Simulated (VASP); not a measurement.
**MnO: the relaxed cell at several levels**

Which functional gives the lattice of MnO as experiment finds it, and is a dearer one worth its cost? The levels: PBE, LDA, r2SCAN and PBE + D3(BJ). LASPH is on for some levels and off for others; the table marks which. The start is a cell from a database of measured crystal structures.

Program: VASP 6.6.1. Level of theory: PBE, spin-polarised from a ferromagnetic start (one magnetic atom a cell); plane waves and PAW (Mn_pv, O), in the first sound run; inputs show where later runs differ. Results are calculated unless marked as measured.

The experiments to compare with:

“Magnetic-order induced phonon splitting in MnO from far-infrared spectroscopy” (2007, arxiv:0707.0820) quotes from earlier work for MnO, rocksalt, paramagnetic (bulk crystal, 300 K): lattice constant a (cubic lattice constant) 0.44457 ± 2e-05 nm.

## (1) The structure

Before any relaxation, the start is as follows. The structure is cubic, space group Fm-3m (No. 225). Conventional cell: a = 4.451 Å, b = 4.451 Å, c = 4.451 Å, α = 90.00°, β = 90.00°, γ = 90.00°. Mn has 6 O at 2.23 Å nearest. Nearest to O lie 6 Mn at 2.23 Å. Farther neighbours and most contacts between anions are not listed.

## (2) Relaxation with PBE

Properties are meant for the cell that this level of theory prefers, so cell and atoms are relaxed first (ISIF = 3) until forces and stress are small; EDIFFG sets the threshold. PBE, the usual starting point, adds the gradient of the density.

INCAR

```
SYSTEM = MnO
PREC = Accurate
ENCUT = 560
EDIFF = 1E-06
NELM = 100
ISMEAR = -1
SIGMA = 0.05
LREAL = .FALSE.
ALGO = Normal
GGA = PE
NBANDS = 16
ISPIN = 2
MAGMOM = 4 0
LMAXMIX = 4
LORBIT = 11
LWAVE = .FALSE.
LCHARG = .FALSE.
KPAR = 2
IBRION = 2
NSW = 60
ISIF = 3
EDIFFG = -0.01
```

POSCAR

```
MnO
1.0
    0.0000000000      2.2255000000      2.2255000000
    2.2255000000      0.0000000000      2.2255000000
    2.2255000000      2.2255000000      0.0000000000
Mn O
1 1
Direct
    0.0000000000      0.0000000000      0.0000000000
    0.5000000000      0.5000000000      0.5000000000
```

KPOINTS

```
Automatic mesh
0
Gamma
9 9 9
0 0 0
```

PAW data sets: Mn_pv and O (PBE family, release 64).

Started as:

```sh
$ mpirun -np 2 vasp_std
```

What it wrote:

```text
[banner, memory and clock lines left out]
running    2 mpi-ranks, on    1 nodes
 distrk:  each k-point on    1 cores,    2 groups
 distr:  one band on    1 cores,    1 groups

 POSCAR found type information on POSCAR MnO
 POSCAR found :  2 types and       2 ions
 LDA part: xc-table for (Slater+PW92), standard interpolation
 POSCAR, INCAR and KPOINTS ok, starting setup
 FFT: planning ... GRIDC
 FFT: planning ... GRID_SOFT
 FFT: planning ... GRID
 WAVECAR not read
 entering main loop
       N       E                     dE             d eps       ncg     rms          rms(c)
DAV:   1     0.163254785272E+03    0.16325E+03   -0.11564E+04  2240   0.148E+03
DAV:   2    -0.116107625340E+02   -0.17487E+03   -0.16514E+03  2488   0.379E+02
DAV:   3    -0.186702925130E+02   -0.70595E+01   -0.70240E+01  2368   0.842E+01
DAV:   4    -0.187265582450E+02   -0.56266E-01   -0.56263E-01  2632   0.784E+00
DAV:   5    -0.187273292862E+02   -0.77104E-03   -0.77104E-03  2408   0.896E-01    0.138E+01
DAV:   6    -0.167026004273E+02    0.20247E+01   -0.13471E+01  2816   0.428E+01    0.132E+01
DAV:   7    -0.164197611989E+02    0.28284E+00   -0.15854E+00  2504   0.201E+01    0.792E+00
DAV:   8    -0.164207248094E+02   -0.96361E-03   -0.14350E-01  2280   0.333E+00    0.461E+00
DAV:   9    -0.164073692888E+02    0.13356E-01   -0.36362E-02  2352   0.246E+00    0.964E-01
DAV:  10    -0.164087228070E+02   -0.13535E-02   -0.62323E-03  2320   0.107E+00    0.239E-01
DAV:  11    -0.164090863068E+02   -0.36350E-03   -0.98876E-04  2352   0.333E-01    0.802E-02
DAV:  12    -0.164091355999E+02   -0.49293E-04   -0.29605E-05  2360   0.691E-02    0.322E-02
DAV:  13    -0.164091427248E+02   -0.71249E-05   -0.61089E-06  2312   0.268E-02    0.339E-02
DAV:  14    -0.164091512214E+02   -0.84967E-05   -0.70127E-06  2248   0.253E-02    0.744E-03
DAV:  15    -0.164091512815E+02   -0.60020E-07   -0.30404E-07  1128   0.571E-03
   1 F= -.16409151E+02 E0= -.16406164E+02  d E =-.164092E+02  mag=     4.7682
 curvature:   0.00 expect dE= 0.000E+00 dE for cont linesearch  0.000E+00
 trial: gam= 0.00000 g(F)=  0.288E-59 g(S)=  0.567E-03 ort = 0.000E+00 (trialstep = 0.100E+01)
 search vector abs. value=  0.567E-03
 bond charge predicted
       N       E                     dE             d eps       ncg     rms          rms(c)
DAV:   1    -0.164195474136E+02   -0.10396E-01   -0.16531E-01  2248   0.582E+00    0.101E+00
DAV:   2    -0.164092200683E+02    0.10327E-01   -0.22982E-02  2256   0.212E+00    0.822E-01
DAV:   3    -0.164095080618E+02   -0.28799E-03   -0.23278E-03  2280   0.508E-01    0.267E-01
DAV:   4    -0.164094266234E+02    0.81438E-04   -0.61548E-05  2264   0.735E-02    0.130E-01
DAV:   5    -0.164093780335E+02    0.48590E-04   -0.62546E-05  2304   0.841E-02    0.456E-02
DAV:   6    -0.164093745397E+02    0.34938E-05   -0.13007E-05  2288   0.368E-02    0.508E-03
DAV:   7    -0.164093749335E+02   -0.39381E-06   -0.82059E-07  1960   0.104E-02
   2 F= -.16409375E+02 E0= -.16406440E+02  d E =-.223652E-03  mag=     4.7539
 trial-energy change:   -0.000224  1 .order   -0.000251   -0.000567    0.000064
 step:   0.8682(harm=  0.8983)  dis= 0.00000  next Energy=   -16.409379 (dE=-0.228E-03)
 reached required accuracy - stopping structural energy minimisation
```

Elapsed: 15 s, on 2 MPI ranks of Intel Xeon Platinum 8375C at 2.90GHz (Ice Lake), shared host; peak memory 0.3 GiB.

Lines that name or quote the potential files are left out of all logs, and their timing lines are given in words.

From OUTCAR (step 2):

```text
ion  position               nearest neighbor table
   1  0.000  0.000  0.000-   2 2.23   2 2.23   2 2.23   2 2.23   2 2.23   2 2.23
   2  0.500  0.500  0.500-   1 2.23   1 2.23   1 2.23   1 2.23   1 2.23   1 2.23

  LATTYP: Found a face centered cubic cell.
 ALAT       =     4.4510000000

 Subroutine GETGRP returns: Found 48 space group operations
 (whereof 48 operations were pure point group operations)

The static configuration has the point symmetry O_h .

 Found     35 irreducible k-points:

   k-points           NKPTS =     35   k-points in BZ     NKDIM =     35   number of bands    NBANDS=     16

   dimension x,y,z NGX =    24 NGY =   24 NGZ =   24
   dimension x,y,z NGXF=    48 NGYF=   48 NGZF=   48

   ENCUT  =  560.0 eV  41.16 Ry    6.42 a.u.   6.07  6.07  6.07*2*pi/ulx,y,z

   NELECT =      19.0000    total number of electrons

 k-points in reciprocal lattice and weights: Automatic mesh
   0.00000000  0.00000000  0.00000000       0.001
   0.11111111  0.00000000  0.00000000       0.011
   0.22222222  0.00000000  0.00000000       0.011
   0.33333333  0.00000000  0.00000000       0.011
   0.44444444  0.00000000  0.00000000       0.011
   0.11111111  0.11111111  0.00000000       0.008
   0.22222222  0.11111111  0.00000000       0.033
   0.33333333  0.11111111  0.00000000       0.033
   0.44444444  0.11111111  0.00000000       0.033
[...]
-0.33333333  0.44444444  0.11111111       0.033
  -0.33333333  0.44444444  0.22222222       0.033

 average (electrostatic) potential at core
       1 -67.2474       2 -68.8953

 E-fermi :   7.5878

 spin component 1
 k-point     1 :       0.0000    0.0000    0.0000
  band No.  band energies     occupation
    ...
      9       4.3580      1.00000
     10       4.3580      1.00000
     11       4.8905      1.00000
     12       4.8905      1.00000
     13       7.0703      0.99997
     14      21.5600      0.00000
     15      23.9359      0.00000
     16      23.9359      0.00000

 k-point     2 :       0.1111    0.0000    0.0000
  band No.  band energies     occupation
    ...
      8       4.4943      1.00000
      9       4.4943      1.00000
     10       4.6441      1.00000
     11       5.5315      1.00000
     12       5.5315      1.00000
     13       7.8994      0.00196
     14      20.2520      0.00000
     15      23.4829      0.00000
     16      23.4829      0.00000

 k-point     3 :       0.2222    0.0000    0.0000
  band No.  band energies     occupation
    ...
      8       4.7424      1.00000
      9       4.7424      1.00000
     10       4.9402      1.00000
     11       6.4785      1.00000
     12       6.4785      1.00000
     13       9.3687      0.00000
     14      18.0338      0.00000
     15      22.0303      0.00000
     16      22.0303      0.00000

 k-point     4 :       0.3333    0.0000    0.0000
  band No.  band energies     occupation
    ...
      8       5.0316      1.00000
      9       5.0316      1.00000
     10       5.3183      1.00000
     11       7.2696      0.99828
     12       7.2696      0.99828
     13      10.5573      0.00000
     14      16.2369      0.00000
     15      20.5050      0.00000
     16      20.5050      0.00000

 k-point     5 :       0.4444    0.0000    0.0000
  band No.  band energies     occupation
    ...
      6       1.4968      1.00000
      7       1.4968      1.00000
      8       5.2290      1.00000
      9       5.2290      1.00000
     10       5.6447      1.00000
     11       7.7270      0.05825
     12       7.7270      0.05825
     13      11.0302      0.00000
     14      15.4138      0.00000
     15      19.5981      0.00000
    ...

 k-point     6 :       0.1111    0.1111    0.0000
  band No.  band energies     occupation
    ...
      8       4.2334      1.00000
      9       4.8862      1.00000
     10       4.8862      1.00000
     11       4.9394      1.00000
     12       5.5922      1.00000
     13       8.2966      0.00000
     14      20.3698      0.00000
     15      22.8172      0.00000
     16      22.8172      0.00000

  Total        0.0100198      0.0100198      0.0100198     -0.0000000     -0.0000000     -0.0000000
  in kB        0.7328924      0.7328924      0.7328924     -0.0000000     -0.0000000     -0.0000000
  external PRESSURE =       0.7328924 kB  Pullay stress =       0.0000000 kB

  energy-cutoff  :      560.00
  volume of cell :       21.90
      direct lattice vectors                 reciprocal lattice vectors
     0.000000000  2.220749107  2.220749107    -0.225149252  0.225149252  0.225149252
     2.220749107  0.000000000  2.220749107     0.225149252 -0.225149252  0.225149252
     2.220749107  2.220749107  0.000000000     0.225149252  0.225149252 -0.225149252

 POSITION                                       TOTAL-FORCE (eV/Angst)
 -----------------------------------------------------------------------------------
      0.00000      0.00000      0.00000         0.000000     -0.000000      0.000000
      2.22075      2.22075      2.22075         0.000000      0.000000      0.000000
 -----------------------------------------------------------------------------------
    total drift:                                0.000000     -0.000000     -0.000000

  FREE ENERGIE OF THE ION-ELECTRON SYSTEM (eV)
  ---------------------------------------------------
  free  energy   TOTEN  =       -16.4093749335 eV

  energy  without entropy=      -16.4035043915  energy(sigma->0) =      -16.40643966

 reached required accuracy - stopping structural energy minimisation

 total charge
# of ion       s       p       d       tot
------------------------------------------
    1        0.203   6.177   4.978  11.357
    2        1.559   3.416   0.000   4.975
--------------------------------------------------
tot          1.761   9.593   4.978  16.332

 magnetization (x)
# of ion       s       p       d       tot
------------------------------------------
    1        0.034   0.026   4.261   4.320
    2        0.030   0.169   0.000   0.199
--------------------------------------------------
tot          0.064   0.194   4.261   4.519

[... 6 further parts left out ...]
```

The cell holds one magnetic atom, so no antiferromagnetic order fits into it. Experiment finds antiferromagnetic order in this phase (below 118 K, arxiv:1410.6377), so this ferromagnetic run describes another state. The k-mesh is coarse for a metal. LASPH is off, so gradient terms of the non-spherical density inside the spheres are left out; for open d or f shells this can shift gaps and moments. Oxides and halides of Mn are often magnetic insulators, and a metal at this level, without U or exact exchange, may be an artefact. The run keeps the 48 symmetry operations of its start, so it cannot find a distortion of lower symmetry.

Step by step:

```
step  energy less that of the first step (eV)  largest force (eV/Å)  pressure (GPa)  volume (Å³)
   1                                   0.0000                0.0000           -0.64        22.05
   2                                  -0.0002                0.0000            0.07        21.90
```

```
conventional cell, symmetrised  before  after  change
                         a (Å)   4.451  4.441  -0.2 %
                         b (Å)   4.451  4.441  -0.2 %
                         c (Å)   4.451  4.441  -0.2 %
              volume (Å³/atom)   11.02  10.95  -0.6 %
```

Final coordinates:

```xyz
2
Lattice="0.0000 2.2207 2.2207 2.2207 0.0000 2.2207 2.2207 2.2207 0.0000" Properties=species:S:1:pos:R:3 pbc="T T T"
Mn    0.0000    0.0000    0.0000
O     2.2207    2.2207    2.2207
```

This step gave:

| Quantity | Value |
| --- | --- |
| electrons | 19 |
| bands | 16 |
| irreducible k-points | 35 |
| symmetry operations | 48 |
| free energy (TOTEN) | -16.41 eV |
| energy at zero smearing | -16.41 eV |
| Fermi energy | 7.588 eV |
| pressure | 0.07329 GPa |
| moment of the cell, from the last line of the log | 4.754 μB |
| metallic | yes |
| SCF cycles over all ionic steps | 22 |

Spin moment in the PAW sphere by atom:

```
atom  spin moment in the PAW sphere (μB)
 Mn1                                4.32
  O2                                0.20
```

It ends with forces that vanish by symmetry and a pressure of 0.07 GPa. The volume lies -0.6 % from that of the database's start, which holds the thermal and zero-point expansion of its experiment. The conventional cell has a = 4.441 Å. The largest moment is 4.32 μB.

[end of part 1 of 3]

[Lines on the potential files, build, host, timing and source positions are cut from VASP's logs without a mark.]

[Logs are printed without paths, hosts, clocks, repeated set-up lines and the standing remarks that a program may print on its own settings, such as how far it seeks lower states.]

[Hosts, paths, dates, database ids (printed as entryN), source tags and the programs' standing remarks are cut or masked in the printed files.]

[A measured line is paired with the nearest computed mode of its activity, which favours agreement.]

[In band tables of VASP the shares of atoms and orbitals are scaled to a sum of 1 inside the atoms' spheres.]
